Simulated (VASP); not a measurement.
# GeTe2Pb (P4/mmm) in VASP: single point with PBEsol

Aim: the single point of GeTe2Pb with PBEsol.

Program: VASP 6.6.1. These are calculated values, not measurements. Logs are shortened: lines on timing, memory, paths and dates and some standing lists are left out, and cuts for length are marked.

**1. The cell of the first run**

The structure is tetragonal, space group P4/mmm (No. 123). The conventional cell has a = 4.477 Å, b = 4.477 Å, c = 6.324 Å, α = 90.00°, β = 90.00°, γ = 90.00°. Within 4.2 Å of Ge (site symmetry 4/mmm) lie 6 Te at 3.16 to 3.17 Å. Within 4.2 Å of Te (site symmetry 4/mmm) lie 2 Ge at 3.16 Å and 4 Pb at 3.17 Å. Within 4.2 Å of Te (site symmetry 4/mmm) lie 2 Pb at 3.16 Å and 4 Ge at 3.17 Å. Within 4.2 Å of Pb (site symmetry 4/mmm) lie 6 Te at 3.16 to 3.17 Å.

**2. Single point, PBEsol**

Input file INCAR:

```
SYSTEM = GeTe2Pb
  ALGO = Normal
  EDIFF = 1E-7
  ENCUT = 520
  GGA = PS
  ISIF = 2
  ISMEAR = 0
  LASPH = .True.
  LCHARG = .False.
  LREAL = .False.
  LWAVE = .False.
  NBANDS = 28
  NELM = 100
  PREC = Accurate
  SIGMA = 0.01
```

Input file KPOINTS:

```
k-points
0
Gamma
  8 8 6
  0 0 0
```

Input file POSCAR:

```
GeTe2Pb
1.0
    4.4773445734      0.0000000000      0.0000000000
    0.0000000000      4.4773445734      0.0000000000
    0.0000000000      0.0000000000      6.3244155349
Ge Te Pb
1 2 1
Direct
    0.0000000000      0.0000000000      0.0000000000
    0.0000000000      0.0000000000      0.5000000000
    0.5000000000      0.5000000000      0.0000000000
    0.5000000000      0.5000000000      0.5000000000
```

Potentials or basis: VASP PAW PBE potentials, release 64 (Ge_d, Te, Pb_d).

Command:

```sh
$ cat potpaw_PBE.64/Ge_d/POTCAR potpaw_PBE.64/Te/POTCAR potpaw_PBE.64/Pb_d/POTCAR > POTCAR
$ mpirun -np 1 vasp_std > vasp.out
```

OUTCAR:

```text
SYSTEM = GeTe2Pb
   EDIFF = 1E-7
   ENCUT = 520
   GGA = PS
   ISIF = 2
   ISMEAR = 0
   LASPH = .True.
   LREAL = .False.
   NELM = 100
   PREC = Accurate

 ion  position               nearest neighbor table
   1  0.000  0.000  0.000-   2 3.16   2 3.16   3 3.17   3 3.17   3 3.17   3 3.17
   2  0.000  0.000  0.500-   1 3.16   1 3.16   4 3.17   4 3.17   4 3.17   4 3.17
   3  0.500  0.500  0.000-   4 3.16   4 3.16   1 3.17   1 3.17   1 3.17   1 3.17
   4  0.500  0.500  0.500-   3 3.16   3 3.16   2 3.17   2 3.17   2 3.17   2 3.17

  LATTYP: Found a simple tetragonal cell.
 ALAT       =     4.4773445734
 C/A-ratio  =     1.4125371481

  Lattice vectors:

 A1 = (   4.4773445734,   0.0000000000,   0.0000000000)
 A2 = (   0.0000000000,   4.4773445734,   0.0000000000)
 A3 = (   0.0000000000,   0.0000000000,   6.3244155349)

Analysis of symmetry for initial positions (statically):
=====================================================================
 Subroutine PRICEL returns:
 Original cell was already a primitive cell.

 Routine SETGRP: Setting up the symmetry group for a
 simple tetragonal supercell.

 Subroutine GETGRP returns: Found 16 space group operations
 (whereof 16 operations were pure point group operations)
 out of a pool of 16 trial point group operations.

The static configuration has the point symmetry D_4h.

Analysis of symmetry for dynamics (positions and initial velocities):
=====================================================================
 Subroutine PRICEL returns:
 Original cell was already a primitive cell.

 Routine SETGRP: Setting up the symmetry group for a
 simple tetragonal supercell.

 Subroutine GETGRP returns: Found 16 space group operations
 (whereof 16 operations were pure point group operations)
 out of a pool of 16 trial point group operations.

The dynamic configuration has the point symmetry D_4h.

 Subroutine INISYM returns: Found 16 space group operations
 (whereof 16 operations are pure point group operations),
 and found     1 'primitive' translations

----------------------------------------------------------------------------------------

                                     Primitive cell

  volume of cell :     126.7831

  direct lattice vectors                    reciprocal lattice vectors
     4.477344573  0.000000000  0.000000000     0.223346670  0.000000000  0.000000000
     0.000000000  4.477344573  0.000000000     0.000000000  0.223346670  0.000000000
     0.000000000  0.000000000  6.324415535     0.000000000  0.000000000  0.158117378

  length of vectors
     4.477344573  4.477344573  6.324415535     0.223346670  0.223346670  0.158117378

  position of ions in fractional coordinates (direct lattice)
     0.000000000  0.000000000  0.000000000
     0.000000000  0.000000000  0.500000000
     0.500000000  0.500000000  0.000000000
     0.500000000  0.500000000  0.500000000

  ion indices of the primitive-cell ions
   primitive index   ion index
                 1           1
                 2           2
                 3           3
                 4           4

----------------------------------------------------------------------------------------

 KPOINTS: k-points

Automatic generation of k-mesh.
 Grid dimensions read from file:
 generate k-points for:    8    8    6

 Generating k-lattice:

  Cartesian coordinates                     Fractional coordinates (reciprocal lattice)
     0.027918334  0.000000000  0.000000000     0.125000000  0.000000000  0.000000000
     0.000000000  0.027918334  0.000000000     0.000000000  0.125000000  0.000000000
     0.000000000  0.000000000  0.026352896     0.000000000  0.000000000  0.166666667

  Length of vectors
     0.027918334  0.027918334  0.026352896

  Shift w.r.t. Gamma in fractional coordinates (k-lattice)
     0.000000000  0.000000000  0.000000000

 Subroutine IBZKPT returns following result:
 ===========================================

 Found     60 irreducible k-points:

 Following reciprocal coordinates:
            Coordinates               Weight
  0.000000  0.000000  0.000000      1.000000
  0.125000  0.000000  0.000000      4.000000
  0.250000  0.000000  0.000000      4.000000
  0.375000  0.000000  0.000000      4.000000
  0.500000  0.000000  0.000000      2.000000
  0.125000  0.125000  0.000000      4.000000
[... 16 lines left out ...]
  0.375000  0.125000  0.166667     16.000000
  0.500000  0.125000  0.166667      8.000000
 [... further k-points ...]
   k-points           NKPTS =     60   k-points in BZ     NKDIM =     60   number of bands    NBANDS=     28
   number of dos      NEDOS =    301   number of ions     NIONS =      4
   total plane-waves  NPLWV =  62208
   dimension x,y,z NGX =    36 NGY =   36 NGZ =   48
   dimension x,y,z NGXF=    72 NGYF=   72 NGZF=   96
   ions per type =               1   2   1
   NGX,Y,Z   is equivalent  to a cutoff of  13.37, 13.37, 12.62 a.u.
   NGXF,Y,Z  is equivalent  to a cutoff of  26.73, 26.73, 25.23 a.u.
 SYSTEM =  GeTe2Pb
   PREC   = accura    normal or accurate (medium, high low for compatibility)
   ISTART =      0    job   : 0-new  1-cont  2-samecut
   ICHARG =      2    charge: 1-file 2-atom 10-const
   ISPIN  =      1    spin polarized calculation?
   LNONCOLLINEAR =      F non collinear calculations
   LSORBIT =      F    spin-orbit coupling
   LASPH  =      T    aspherical Exc in radial PAW
   ENCUT  =  520.0 eV  38.22 Ry    6.18 a.u.   8.32  8.32 11.76*2*pi/ulx,y,z
   NELM   =    100;   NELMIN=  2; NELMDL= -5     # of ELM steps
   EDIFF  = 0.1E-06   stopping-criterion for ELM
   LREAL  =      F    real-space projection
   EDIFFG = 0.1E-05   stopping-criterion for IOM
   NSW    =      0    number of steps for IOM
   IBRION =     -1    ionic relax: 0-MD 1-quasi-New 2-CG
   NFREE  =      0    steps in history (QN), initial steepest desc. (CG)
   ISIF   =      2    stress and relaxation
   ISYM   =      2    0-nonsym 1-usesym 2-fastsym
   POTIM  = 0.5000    time-step for ionic-motion
   TEBEG  =    0.0;   TEEND  =   0.0 temperature during run
   PSTRESS=    0.0 pullay stress
   NELECT =      40.0000    total number of electrons
   NUPDOWN=      -1.0000    fix difference up-down
   EMIN   =  10.00;   EMAX   =-10.00  energy-range for DOS
   EFERMI =   0.00;   METHOD = LEGACY
   ISMEAR =     0;   SIGMA  =   0.01  broadening in eV -4-tet -1-fermi 0-gaus
   EFERMI_NEDOS =   21; number of points for ismear=-14 and -15
   IALGO  =     38    algorithm
   IMIX   =      4    mixing-type and parameters
     AMIX     =   0.40;   BMIX     =  1.00
     AMIX_MAG =   1.60;   BMIX_MAG =  1.00
  volume/ion in A,a.u.               =      31.70       213.89
  Fermi-wavevector in a.u.,A,eV,Ry     =   1.114485  2.106072 16.899491  1.242078
  Thomas-Fermi vector in A             =   2.251081
   LORBIT       =      0    0 simple, 1 ext, 2 COOP (PROOUT), +10 PAW based schemes
   GGA     = PS    functional components
   LHFCALC =     F    Hartree Fock is set to
   AEXX    =    0.0000 exact exchange contribution
   IVDW    =     0    specifies the selected vdW correction
   LEPSILON=     F    determine dielectric tensor
   LRPA    =     F    only Hartree local field effects (RPA)
 non-spin polarized calculation
 Gauss-broadening in eV      SIGMA  =   0.01
  energy-cutoff  :      520.00
  volume of cell :      126.78
 maximum number of plane-waves:      3448
 NGX is ok and might be reduce to    36
   NGX = 17   NGY = 17   NGZ = 23

 number of electron      39.9999992 magnetization

 Free energy of the ion-electron system (eV)
  ---------------------------------------------------
  ext. energy  EPLUGINS =         0.00000000
  ---------------------------------------------------
  free energy    TOTEN  =       -16.55082974 eV

  energy without entropy =      -16.55082974  energy(sigma->0) =      -16.55082974

 E-fermi :   5.3631     XC(G=0):  -9.5030

 val. band max:        5.2998738379   @ k =   0.5000   0.0000   0.5000
 cond. band min:       5.5357946458   @ k =   0.5000   0.0000   0.5000
 fundamental gap:      0.2359208079
 Fermi energy:         5.3630913919

 k-point     1 :       0.0000    0.0000    0.0000
  band No.  band energies     occupation
      1     -19.7454      2.00000
      2     -19.7443      2.00000
      3     -19.7439      2.00000
      4     -19.7427      2.00000
      5     -19.7427      2.00000
      6     -11.5339      2.00000
[... 20 lines left out ...]
     27      10.8005      0.00000
     28      10.8061      0.00000

 k-point     2 :       0.1250    0.0000    0.0000
  band No.  band energies     occupation
      1     -19.7453      2.00000
      2     -19.7444      2.00000
      3     -19.7437      2.00000
      4     -19.7428      2.00000
      5     -19.7427      2.00000
      6     -11.5309      2.00000
[... 20 lines left out ...]
     27      10.5679      0.00000
     28      10.8987      0.00000

 k-point     3 :       0.2500    0.0000    0.0000
  band No.  band energies     occupation
      1     -19.7452      2.00000
      2     -19.7447      2.00000
      3     -19.7434      2.00000
      4     -19.7429      2.00000
      5     -19.7427      2.00000
      6     -11.5244      2.00000
[... 20 lines left out ...]
     27      10.4132      0.00000
     28      11.1930      0.00000

 k-point     4 :       0.3750    0.0000    0.0000
  band No.  band energies     occupation
      1     -19.7451      2.00000
      2     -19.7450      2.00000
      3     -19.7430      2.00000
      4     -19.7430      2.00000
      5     -19.7427      2.00000
      6     -11.5187      2.00000
[... 578 lines left out ...]
     27      10.3193      0.00000
     28      10.6671      0.00000

 k-point    23 :       0.3750    0.1250    0.1667
  band No.  band energies     occupation
      1     -19.7451      2.00000
      2     -19.7450      2.00000
      3     -19.7430      2.00000
      4     -19.7429      2.00000
      5     -19.7428      2.00000
      6     -11.5145      2.00000
[... 20 lines left out ...]
     27      10.3122      0.00000
     28      11.6745      0.00000

 k-point    24 :       0.5000    0.1250    0.1667
  band No.  band energies     occupation
      1     -19.7452      2.00000
      2     -19.7449      2.00000
      3     -19.7431      2.00000
      4     -19.7428      2.00000
      5     -19.7427      2.00000
      6     -11.5132      2.00000
[... 20 lines left out ...]
     27      10.7381      0.00000
     28      10.9691      0.00000

 [... further k-points ...]
[... 5 lines left out ...]
  --------------------------------------------------------------------------------------
  -------------------------------------------------------------------------------------
  Total       -1.9641126     -1.9641126     -1.9721754      0.0000000      0.0000000      0.0000000
  in kB      -24.8207855    -24.8207855    -24.9226774      0.0000000      0.0000000      0.0000000
  external PRESSURE =     -24.8547494 kB  Pullay stress =       0.0000000 kB

 VOLUME and BASIS-vectors are now :
 -----------------------------------------------------------------------------
  energy-cutoff  :      520.00
  volume of cell :      126.78
      direct lattice vectors                 reciprocal lattice vectors
     4.477344573  0.000000000  0.000000000     0.223346670  0.000000000  0.000000000
     0.000000000  4.477344573  0.000000000     0.000000000  0.223346670  0.000000000
     0.000000000  0.000000000  6.324415535     0.000000000  0.000000000  0.158117378

 POSITION                                       TOTAL-FORCE (eV/Angst)
 -----------------------------------------------------------------------------------
      0.00000      0.00000      0.00000         0.000000      0.000000      0.000000
      0.00000      0.00000      3.16221         0.000000      0.000000      0.000000
      2.23867      2.23867      0.00000         0.000000      0.000000      0.000000
      2.23867      2.23867      3.16221         0.000000      0.000000      0.000000
 -----------------------------------------------------------------------------------
    total drift:                                0.000000      0.000000      0.000000

  FREE ENERGIE OF THE ION-ELECTRON SYSTEM (eV)
  ---------------------------------------------------
  free  energy   TOTEN  =       -16.5508297445 eV

  energy  without entropy=      -16.5508297445  energy(sigma->0) =      -16.55082974
```

Wall time 2.9 min (1 thread of Intel Xeon Platinum 8488C (Sapphire Rapids), shared host); peak memory 0.38 GiB.

What came out:

```
Free energy            : -16.5508 eV
Pressure               : -2.5 GPa
Band gap on the k mesh : 0.24 eV
```

Caveat: the PAW data sets were made with another functional, which shifts forces and pressure a little; spin-orbit coupling is left out, which moves the levels of the heavy elements. A k mesh can miss the band edges.
